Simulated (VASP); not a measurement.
# HCl (Imm2) in VASP: further runs

Runs on HCl. Level: PBEsol. Tasks: single point.

All numbers are computed with VASP 6.6.1; they aren't measurements. Logs are shortened: lines on timing, memory, paths and dates and some standing lists are left out, and cuts for length are marked.

### 1 The cell of the first run

The structure is orthorhombic, space group Imm2 (No. 44). The conventional cell has a = 4.047 Å, b = 4.059 Å, c = 5.162 Å, α = 90.00°, β = 90.00°, γ = 90.00°. H (site symmetry mm2) has 1 Cl at 1.27 Å within 1.7 Å. Within 1.7 Å of Cl (site symmetry mm2) lie 1 H at 1.27 Å.

### 2 Single point, PBEsol (biaxial strain in the a-b plane: +3.0 %)

INCAR reads:

```
SYSTEM = HCl
  ALGO = Normal
  EDIFF = 1E-6
  ENCUT = 500
  GGA = PS
  GGA_COMPAT = .FALSE.
  ISIF = 2
  ISMEAR = 0
  LASPH = .TRUE.
  LCHARG = .FALSE.
  LREAL = .FALSE.
  LWAVE = .FALSE.
  NBANDS = 16
  NELM = 120
  PREC = Accurate
  SIGMA = 0.02
```

KPOINTS reads:

```
k-points
0
G
  6 6 4
  0 0 0
```

POSCAR reads:

```
HCl
1.0
    4.0466797003      0.0000000000      0.0000000000
    0.0000000000      4.0594721994      0.0000000000
    0.0000000000      0.0000000000      5.1616985729
H Cl
2 2
Direct
    0.0000000000      0.0000000000      0.7106851360
    0.5000000000      0.5000000000      0.2106851360
    0.0000000000      0.0000000000      0.9573148640
    0.5000000000      0.5000000000      0.4573148640
```

Potentials or basis: VASP PAW PBE potentials, release 64 (H, Cl).

Launch:

```console
cat potpaw_PBE.64/H/POTCAR potpaw_PBE.64/Cl/POTCAR > POTCAR
mpirun -np 1 vasp_std > vasp.out
```

OUTCAR:

```text
SYSTEM = HCl
   EDIFF = 1E-6
   ENCUT = 500
   GGA = PS
   ISIF = 2
   ISMEAR = 0
   LASPH = .TRUE.
   LREAL = .FALSE.
   NELM = 120
   PREC = Accurate

 ion  position               nearest neighbor table
   1  0.000  0.000  0.711-   3 1.27
   2  0.500  0.500  0.211-   4 1.27
   3  0.000  0.000  0.957-   1 1.27
   4  0.500  0.500  0.457-   2 1.27

  LATTYP: Found a simple orthorhombic cell.
 ALAT       =     4.0466797003
 B/A-ratio  =     1.0031612334
 C/A-ratio  =     1.2755391964

  Lattice vectors:

 A1 = (   4.0466797003,   0.0000000000,   0.0000000000)
 A2 = (   0.0000000000,   4.0594721994,   0.0000000000)
 A3 = (   0.0000000000,   0.0000000000,   5.1616985729)

Analysis of symmetry for initial positions (statically):
=====================================================================
 Subroutine PRICEL returns following result:

  LATTYP: Found a body centered orthorhombic cell.
 ALAT       =     4.0466797003
 B/A-ratio  =     1.0031612334
 C/A-ratio  =     1.2755391964

  Lattice vectors:

 A1 = (  -2.0233398502,  -2.0297360997,  -2.5808492865)
 A2 = (   2.0233398502,   2.0297360997,  -2.5808492864)
 A3 = (   2.0233398502,  -2.0297360997,   2.5808492865)

   2 primitive cells build up your supercell.

 Routine SETGRP: Setting up the symmetry group for a
 simple orthorhombic supercell.

 Subroutine GETGRP returns: Found  4 space group operations
 (whereof  4 operations were pure point group operations)
 out of a pool of  8 trial point group operations.

The static configuration has the point symmetry C_2v.

Analysis of symmetry for dynamics (positions and initial velocities):
=====================================================================
 Subroutine PRICEL returns following result:

  LATTYP: Found a body centered orthorhombic cell.
 ALAT       =     4.0466797003
 B/A-ratio  =     1.0031612334
 C/A-ratio  =     1.2755391964

  Lattice vectors:

 A1 = (  -2.0233398502,  -2.0297360997,  -2.5808492865)
 A2 = (   2.0233398502,   2.0297360997,  -2.5808492864)
 A3 = (   2.0233398502,  -2.0297360997,   2.5808492865)

   2 primitive cells build up your supercell.

 Routine SETGRP: Setting up the symmetry group for a
 simple orthorhombic supercell.

 Subroutine GETGRP returns: Found  4 space group operations
 (whereof  4 operations were pure point group operations)
 out of a pool of  8 trial point group operations.

The dynamic configuration has the point symmetry C_2v.

 Subroutine INISYM returns: Found  4 space group operations
 (whereof  4 operations are pure point group operations),
 and found     2 'primitive' translations

----------------------------------------------------------------------------------------

                                     Primitive cell

  volume of cell :      42.3966

  direct lattice vectors                    reciprocal lattice vectors
    -2.023339850 -2.029736100 -2.580849286     0.000000000 -0.246337443 -0.193734676
     2.023339850  2.029736100 -2.580849286     0.247116173  0.000000000 -0.193734676
     2.023339850 -2.029736100  2.580849286     0.247116173 -0.246337443  0.000000000

  length of vectors
     3.856749386  3.856749386  3.856749386     0.313393140  0.314005617  0.348924832

  position of ions in fractional coordinates (direct lattice)
     0.289314864  0.289314864  0.000000000
     0.042685136  0.042685136  0.000000000

  ion indices of the primitive-cell ions
   primitive index   ion index
                 1           1
                 2           3

----------------------------------------------------------------------------------------

 KPOINTS: k-points

Automatic generation of k-mesh.
 Grid dimensions read from file:
 generate k-points for:    6    6    4

 Generating k-lattice:

  Cartesian coordinates                     Fractional coordinates (reciprocal lattice)
     0.041186029  0.000000000  0.000000000     0.166666667  0.000000000  0.000000000
     0.000000000  0.041056240  0.000000000     0.000000000  0.166666667  0.000000000
     0.000000000  0.000000000  0.048433669     0.000000000  0.000000000  0.250000000

  Length of vectors
     0.041186029  0.041056240  0.048433669

  Shift w.r.t. Gamma in fractional coordinates (k-lattice)
     0.000000000  0.000000000  0.000000000

 Subroutine IBZKPT returns following result:
 ===========================================

 Found     48 irreducible k-points:

 Following reciprocal coordinates:
            Coordinates               Weight
  0.000000  0.000000  0.000000      1.000000
  0.166667  0.000000  0.000000      2.000000
  0.333333  0.000000  0.000000      2.000000
  0.500000  0.000000  0.000000      1.000000
  0.000000  0.166667  0.000000      2.000000
  0.166667  0.166667  0.000000      4.000000
[... 16 lines left out ...]
  0.333333  0.166667  0.250000      8.000000
  0.500000  0.166667  0.250000      4.000000
 [... further k-points ...]
   k-points           NKPTS =     48   k-points in BZ     NKDIM =     48   number of bands    NBANDS=     16
   number of dos      NEDOS =    301   number of ions     NIONS =      4
   total plane-waves  NPLWV =  36000
   dimension x,y,z NGX =    30 NGY =   30 NGZ =   40
   dimension x,y,z NGXF=    60 NGYF=   60 NGZF=   80
   ions per type =               2   2
   NGX,Y,Z   is equivalent  to a cutoff of  12.32, 12.29, 12.88 a.u.
   NGXF,Y,Z  is equivalent  to a cutoff of  24.65, 24.57, 25.77 a.u.
 SYSTEM =  HCl
   PREC   = accura    normal or accurate (medium, high low for compatibility)
   ISTART =      0    job   : 0-new  1-cont  2-samecut
   ICHARG =      2    charge: 1-file 2-atom 10-const
   ISPIN  =      1    spin polarized calculation?
   LNONCOLLINEAR =      F non collinear calculations
   LSORBIT =      F    spin-orbit coupling
   LASPH  =      T    aspherical Exc in radial PAW
   ENCUT  =  500.0 eV  36.75 Ry    6.06 a.u.   7.38  7.40  9.41*2*pi/ulx,y,z
   NELM   =    120;   NELMIN=  2; NELMDL= -5     # of ELM steps
   EDIFF  = 0.1E-05   stopping-criterion for ELM
   LREAL  =      F    real-space projection
   EDIFFG = 0.1E-04   stopping-criterion for IOM
   NSW    =      0    number of steps for IOM
   IBRION =     -1    ionic relax: 0-MD 1-quasi-New 2-CG
   NFREE  =      0    steps in history (QN), initial steepest desc. (CG)
   ISIF   =      2    stress and relaxation
   ISYM   =      2    0-nonsym 1-usesym 2-fastsym
   POTIM  = 0.5000    time-step for ionic-motion
   TEBEG  =    0.0;   TEEND  =   0.0 temperature during run
   PSTRESS=    0.0 pullay stress
   NELECT =      16.0000    total number of electrons
   NUPDOWN=      -1.0000    fix difference up-down
   EMIN   =  10.00;   EMAX   =-10.00  energy-range for DOS
   EFERMI =   0.00;   METHOD = LEGACY
   ISMEAR =     0;   SIGMA  =   0.02  broadening in eV -4-tet -1-fermi 0-gaus
   EFERMI_NEDOS =   21; number of points for ismear=-14 and -15
   IALGO  =     38    algorithm
   IMIX   =      4    mixing-type and parameters
     AMIX     =   0.40;   BMIX     =  1.00
     AMIX_MAG =   1.60;   BMIX_MAG =  1.00
  volume/ion in A,a.u.               =      21.20       143.05
  Fermi-wavevector in a.u.,A,eV,Ry     =   0.938990  1.774435 11.996297  0.881703
  Thomas-Fermi vector in A             =   2.066258
   LORBIT       =      0    0 simple, 1 ext, 2 COOP (PROOUT), +10 PAW based schemes
   GGA     = PS    functional components
   LHFCALC =     F    Hartree Fock is set to
   AEXX    =    0.0000 exact exchange contribution
   IVDW    =     0    specifies the selected vdW correction
   LEPSILON=     F    determine dielectric tensor
   LRPA    =     F    only Hartree local field effects (RPA)
 non-spin polarized calculation
 Gauss-broadening in eV      SIGMA  =   0.02
  energy-cutoff  :      500.00
  volume of cell :       84.79
 maximum number of plane-waves:      2190
 NGX is ok and might be reduce to    30
   NGX = 15   NGY = 15   NGZ = 19

 number of electron      16.0000002 magnetization

 Free energy of the ion-electron system (eV)
  ---------------------------------------------------
  ext. energy  EPLUGINS =         0.00000000
  ---------------------------------------------------
  free energy    TOTEN  =       -12.43204597 eV

  energy without entropy =      -12.43204597  energy(sigma->0) =      -12.43204597

 E-fermi :  -2.5823     XC(G=0):  -7.0345

 val. band max:       -2.7152471403   @ k =   0.0000   0.0000   0.0000
 cond. band min:       2.5326715580   @ k =   0.0000   0.0000   0.0000
 fundamental gap:      5.2479186982
 Fermi energy:        -2.5823126173

 k-point     1 :       0.0000    0.0000    0.0000
  band No.  band energies     occupation
      1     -16.7964      2.00000
      2     -16.3435      2.00000
      3      -7.5708      2.00000
      4      -6.4460      2.00000
      5      -3.4825      2.00000
      6      -3.4696      2.00000
[... 8 lines left out ...]
     15      10.0678      0.00000
     16      10.8284      0.00000

 k-point     2 :       0.1667    0.0000    0.0000
  band No.  band energies     occupation
      1     -16.7550      2.00000
      2     -16.3610      2.00000
      3      -7.4919      2.00000
      4      -6.5139      2.00000
      5      -3.6277      2.00000
      6      -3.4185      2.00000
[... 8 lines left out ...]
     15       9.5779      0.00000
     16      10.9949      0.00000

 k-point     3 :       0.3333    0.0000    0.0000
  band No.  band energies     occupation
      1     -16.6486      2.00000
      2     -16.4190      2.00000
      3      -7.2765      2.00000
      4      -6.7069      2.00000
      5      -3.8800      2.00000
      6      -3.5538      2.00000
[... 8 lines left out ...]
     15       9.7956      0.00000
     16      10.5649      0.00000

 k-point     4 :       0.5000    0.0000    0.0000
  band No.  band energies     occupation
      1     -16.5216      2.00000
      2     -16.5216      2.00000
      3      -6.9861      2.00000
      4      -6.9861      2.00000
      5      -3.8948      2.00000
      6      -3.8948      2.00000
[... 8 lines left out ...]
     15      10.1125      0.00000
     16      10.1125      0.00000
[... 324 lines left out ...]
 k-point    22 :       0.1667    0.1667    0.2500
  band No.  band energies     occupation
      1     -16.6656      2.00000
      2     -16.4229      2.00000
      3      -7.3682      2.00000
      4      -6.7810      2.00000
      5      -3.5899      2.00000
      6      -3.3435      2.00000
[... 8 lines left out ...]
     15       9.1573      0.00000
     16      10.2953      0.00000

 k-point    23 :       0.3333    0.1667    0.2500
  band No.  band energies     occupation
      1     -16.5881      2.00000
      2     -16.4466      2.00000
      3      -7.2380      2.00000
      4      -6.8982      2.00000
      5      -3.8025      2.00000
      6      -3.5776      2.00000
[... 8 lines left out ...]
     15       8.9424      0.00000
     16       9.5600      0.00000

 k-point    24 :       0.5000    0.1667    0.2500
  band No.  band energies     occupation
      1     -16.5038      2.00000
      2     -16.5038      2.00000
      3      -7.0658      2.00000
      4      -7.0658      2.00000
      5      -3.8349      2.00000
      6      -3.8349      2.00000
[... 8 lines left out ...]
     15       9.0856      0.00000
     16       9.0856      0.00000

 [... further k-points ...]
[... 5 lines left out ...]
  --------------------------------------------------------------------------------------
  -------------------------------------------------------------------------------------
  Total       -0.1297533     -0.1384132      1.6756860      0.0000000      0.0000000      0.0000000
  in kB       -2.4517038     -2.6153324     31.6622795      0.0000000      0.0000000      0.0000000
  external PRESSURE =       8.8650811 kB  Pullay stress =       0.0000000 kB

 VOLUME and BASIS-vectors are now :
 -----------------------------------------------------------------------------
  energy-cutoff  :      500.00
  volume of cell :       84.79
      direct lattice vectors                 reciprocal lattice vectors
     4.046679700  0.000000000  0.000000000     0.247116173  0.000000000  0.000000000
     0.000000000  4.059472199  0.000000000     0.000000000  0.246337443  0.000000000
     0.000000000  0.000000000  5.161698573     0.000000000  0.000000000  0.193734676

 POSITION                                       TOTAL-FORCE (eV/Angst)
 -----------------------------------------------------------------------------------
      0.00000      0.00000      3.66834        -0.000000      0.000000     -0.653234
      2.02334      2.02974      1.08749        -0.000000      0.000000     -0.653234
      0.00000      0.00000      4.94137        -0.000000      0.000000      0.653234
      2.02334      2.02974      2.36052         0.000000     -0.000000      0.653234
 -----------------------------------------------------------------------------------
    total drift:                                0.000000      0.000000      0.000357

  FREE ENERGIE OF THE ION-ELECTRON SYSTEM (eV)
  ---------------------------------------------------
  free  energy   TOTEN  =       -12.4320459740 eV

  energy  without entropy=      -12.4320459740  energy(sigma->0) =      -12.43204597
```

Wall time 46 s (1 thread of Intel Xeon (Emerald Rapids), shared host); peak memory 0.2 GiB.

What came out:

```yaml
Free_energy: -12.4320 eV
Pressure: 0.9 GPa
Largest_force: 0.653 eV/Å
Band_gap_on_the_k_mesh: 5.25 eV
```

Forces on the atoms (eV/Å):
```
H    0.000  0.000 -0.653
H    0.000  0.000 -0.653
Cl   0.000  0.000  0.653
Cl   0.000  0.000  0.653
```

Caveat: the cell differs from its parent crystal (biaxial strain in the a-b plane: +3.0 %); this functional lacks dispersion, which holds the molecules together, so the pressure and a relaxed volume are unreliable; the PAW data sets were made with another functional, which shifts forces and pressure a little.

### 3 Single point, PBEsol (biaxial strain in the a-b plane: -3.0 %)

INCAR reads:

```
ALGO = Normal
EDIFF = 1E-6
ENCUT = 500
GGA = PS
GGA_COMPAT = F
ISIF = 2
ISMEAR = 0
LASPH = T
LCHARG = F
LREAL = F
LWAVE = F
NBANDS = 16
NELM = 120
PREC = Accurate
SIGMA = 0.02
```

KPOINTS reads:

```
k-points
0
Gamma
  6 6 4
```

POSCAR reads:

```
HCl
1.0
    3.8109507857      0.0000000000      0.0000000000
    0.0000000000      3.8229980906      0.0000000000
    0.0000000000      0.0000000000      5.3509258119
H Cl
2 2
Direct
    0.0000000000      0.0000000000      0.7118286468
    0.5000000000      0.5000000000      0.2118286468
    0.0000000000      0.0000000000      0.9561713532
    0.5000000000      0.5000000000      0.4561713532
```

Potentials or basis: VASP PAW PBE potentials, release 64 (H, Cl).

Launch:

```console
cat potpaw_PBE.64/H/POTCAR potpaw_PBE.64/Cl/POTCAR > POTCAR
mpirun -np 1 vasp_std > vasp.out
```

It used 35 s of CPU time on 1 thread of Intel Xeon 8481C, with other jobs on the host.

It converged, with:

```
Free energy            : -12.4437 eV
Pressure               : -0.5 GPa
Largest force          : 0.289 eV/Å
Band gap on the k mesh : 5.01 eV
```

Forces on the atoms (eV/Å):
```
H    0.000  0.000  0.289
H    0.000  0.000  0.289
Cl   0.000  0.000 -0.289
Cl   0.000  0.000 -0.289
```

Stress tensor (GPa, compression positive):
```
 0.13  0.00  0.00
 0.00  0.10  0.00
 0.00  0.00 -1.68
```

Levels at points of the mesh, in eV from the valence-band top:
```
           k point  band 6  band 7  band 8  band 9  band 10  band 11
(0.00, 0.00, 0.00)   -0.73   -0.01    0.00    5.01     5.51     9.69
(0.50, 0.00, 0.00)   -1.52   -0.28   -0.28    6.82     6.82     9.96
(0.00, 0.50, 0.00)   -1.51   -0.27   -0.27    6.82     6.82     9.96
(0.50, 0.50, 0.00)   -1.86   -0.60   -0.60    5.82     5.82     8.92
(0.00, 0.00, 0.50)   -0.40   -0.38   -0.38    7.00     7.00     8.40
(0.50, 0.00, 0.50)   -1.17   -0.27   -0.27    7.00     7.00     9.10
(0.00, 0.50, 0.50)   -1.16   -0.26   -0.26    6.99     6.99     9.11
(0.50, 0.50, 0.50)   -1.30   -1.29   -1.29    7.29     7.29     9.84
```

Caveat: the cell differs from its parent crystal (biaxial strain in the a-b plane: -3.0 %); this functional lacks dispersion, which holds the molecules together, so the pressure and a relaxed volume are unreliable; the PAW data sets were made with another functional, which shifts forces and pressure a little. A k mesh can miss the band edges.
